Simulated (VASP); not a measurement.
# In₃Pt₅: convergence, self-consistent run

In₃Pt₅, P1 (no. 1), 32 atoms in the cell. PBEsol; PAW potentials Pt, In_d (PBE set). VASP 6.6.1.

Wanted: energy within 10 meV/atom; forces within 0.05 eV/Å.

What the run is for: forces in a large cell; Accuracy asked: screening; Cell repeated: 2 × 2 × 1.

POSCAR:
```
In3Pt5
1.0
    8.2325348624      0.0000000000      0.0000000000
   -4.1162674312      7.1295843284      0.0000000000
    0.0000000000      0.0000000000     11.0957190000
Pt In
20 12
Direct
   -0.0015070000      0.0035600000     -0.0037980000
    0.0042130000      0.5078450000     -0.0007520000
    0.4999370000     -0.0002560000     -0.0030380000
    0.5057580000      0.4991230000     -0.0026120000
    0.1605950000      0.3295230000      0.8824530000
    0.1604970000      0.8278220000      0.8805980000
    0.6681570000      0.3320990000      0.8812160000
    0.6704780000      0.8357270000      0.8766380000
    0.1741720000      0.3363350000      0.3747070000
    0.1644080000      0.8302530000      0.3765440000
    0.6619710000      0.3294260000      0.3722020000
    0.6687100000      0.8343300000      0.3728920000
    0.1653990000      0.3383680000      0.6254970000
    0.1691570000      0.8384990000      0.6282610000
    0.6758780000      0.3390790000      0.6287510000
[... 4 lines left out ...]
    0.6664880000      0.8340530000      0.1271580000
    0.3386520000      0.1711690000      0.7690590000
    0.3340490000      0.6731630000      0.7613170000
    0.8402450000      0.1743280000      0.7689020000
    0.8294490000      0.6615460000      0.7646800000
    0.3349560000      0.1673240000      0.2351370000
    0.3321910000      0.6655580000      0.2351950000
    0.8300200000      0.1622690000      0.2338520000
    0.8302440000      0.6610040000      0.2325670000
    0.0030910000      0.0033110000      0.5032700000
    0.0055160000      0.5051720000      0.4995350000
    0.4968090000     -0.0052590000      0.5006140000
    0.5012310000      0.4999080000      0.5014370000
```

The series start from Plane-wave cutoff (eV): 280; Projection operators (LREAL): Auto, ROPT -0.00025; Precision mode (PREC): Normal; Electronic threshold (eV): 1e-5; Parallel layout: defaults; Program: vasp_std; Data layout and linear algebra: defaults. Each series keeps the choices made before it, and each single choice may use up half of a tolerance.

## Plane-wave cutoff (eV)

| Plane-wave cutoff (eV) | Energy less reference (meV/atom) | Forces, largest deviation (eV/Å) | SCF iterations | Time (s) |
|---|---|---|---|---|
| 220 | 13 | 0.028 | 21 | 17 |
| 240 | -6 | 0.014 | 21 | 21 |
| 280 | -7 | 0.013 | 20 | 22 |
| 310 | -4 | 0.011 | 20 | 26 |
| 380 (reference) | 0 | 0.000 | 20 | 36 |

Chosen: 310, the loosest value from which every tighter one stays within half of the tolerance.

## Projection operators (LREAL)

| Projection operators (LREAL) | Energy less reference (meV/atom) | Forces, largest deviation (eV/Å) | SCF iterations | Time (s) |
|---|---|---|---|---|
| Auto, ROPT -0.005 | -7 | 0.151 | 20 | 18 |
| Auto, ROPT -0.002 | -6 | 0.150 | 20 | 19 |
| Auto, ROPT -0.001 | -2 | 0.043 | 20 | 20 |
| Auto, ROPT -0.0005 | 1 | 0.019 | 20 | 16 |
| Auto, ROPT -0.00025 | 0 | 0.005 | 20 | 26 |
| Auto, ROPT -0.0001 | -1 | 0.002 | 20 | 18 |
| False (reference) | 0 | 0.000 | 20 | 27 |

Chosen: Auto, ROPT -0.0005.

## Precision mode (PREC)

| Precision mode (PREC) | Energy less reference (meV/atom) | Forces, largest deviation (eV/Å) | SCF iterations | Time (s) |
|---|---|---|---|---|
| SingleN | -4 | 0.083 | 20 | 17 |
| Normal | 0 | 0.036 | 20 | 16 |
| Accurate (reference) | 0 | 0.000 | 20 | 26 |

Chosen: Accurate; the one before it in the list is off by more than half of the tolerance.

## Electronic threshold (eV)

| Electronic threshold (eV) | Energy less reference (meV/atom) | Forces, largest deviation (eV/Å) | SCF iterations | Time (s) |
|---|---|---|---|---|
| 0.001 | 0 | 0.015 | 17 | 21 |
| 0.0001 | 0 | 0.005 | 18 | 24 |
| 1e-5 | 0 | 0.002 | 20 | 26 |
| 1e-6 | 0 | 0.000 | 24 | 28 |
| 1e-7 (reference) | 0 | 0.000 | 27 | 27 |

Chosen: 0.001.

## Parallel layout

| Parallel layout | Energy less reference (meV/atom) | Forces, largest deviation (eV/Å) | SCF iterations | Time (s) |
|---|---|---|---|---|
| defaults | 0 | 0.000 | 17 | 21 |
| NCORE=2 | 0 | 0.000 | 17 | 17 |
| NCORE=4 | 0 | 0.002 | 17 | 16 |
| NCORE=8 | 0 | 0.001 | 17 | 16 |
| NPAR=2 | 0 | 0.002 | 17 | 18 |

Chosen: defaults; no other choice that stays within half of the tolerance saves 30 % of the time.

## Program

| Program | Energy less reference (meV/atom) | Forces, largest deviation (eV/Å) | SCF iterations | Time (s) |
|---|---|---|---|---|
| vasp_std | 0 | 0.000 | 17 | 21 |
| vasp_gam | 0 | 0.007 | 17 | 19 |

Chosen: vasp_std.

## Data layout and linear algebra

| Data layout and linear algebra | Energy less reference (meV/atom) | Forces, largest deviation (eV/Å) | SCF iterations | Time (s) |
|---|---|---|---|---|
| defaults | 0 | 0.000 | 17 | 21 |
| LPLANE=False | 0 | 0.000 | 17 | 31 |
| LSCALAPACK=False | 0 | 0.000 | 17 | 28 |
| LSCALU=True | 0 | 0.000 | 17 | 28 |

Chosen: defaults.

## All choices together

| Input | Energy less reference (meV/atom) | Forces, largest deviation (eV/Å) | Time (s) |
|---|---|---|---|
| the program's defaults (naive) | -3 | 0.126 | 14 |
| chosen settings | -3 | 0.023 | 21 |
| reference settings throughout | 0 | 0.000 | 66 |

The tolerance is met.

## The input

INCAR:
```
SYSTEM = In3Pt5
GGA = PS
ISMEAR = 1
SIGMA = 0.1
LWAVE = .FALSE.
LCHARG = .FALSE.
ISIF = 2
ISYM = 0
PREC = Accurate
LASPH = .TRUE.
LREAL = Auto
ALGO = Normal
EDIFF = 0.001
NELM = 120
GGA_COMPAT = .FALSE.
ENCUT = 310
ROPT = -0.0005 -0.0005
```

KPOINTS:
```
k-points
0
Gamma
  1 1 1
```

Commands:
```
cat potpaw_PBE.64/Pt/POTCAR potpaw_PBE.64/In_d/POTCAR > POTCAR
mpirun -np 8 vasp_std > vasp.out
```

Limits: Only the k mesh 1 × 1 × 1 was run, so its error is untested.

The chosen input took VASP 6.6.1 21 s on 8 cores (Intel Xeon Platinum 8488C (Sapphire Rapids)), a shared host.

## An input that fails: Gamma-only program on a mesh of k points

VASP's message: You are using the Gamma-point-only version with more than one k-point or some other non-Gamma k-point.

k mesh: 1 × 1 × 1 becomes 2 × 2 × 2.

Changes against the starting input:
```
- NELM = 120
+ NELM = 77
- vasp_std
+ vasp_gam
(KPOINTS)
-k-points
+Automatic mesh
-  1 1 1
+  2 2 2
+  0 0 0
```
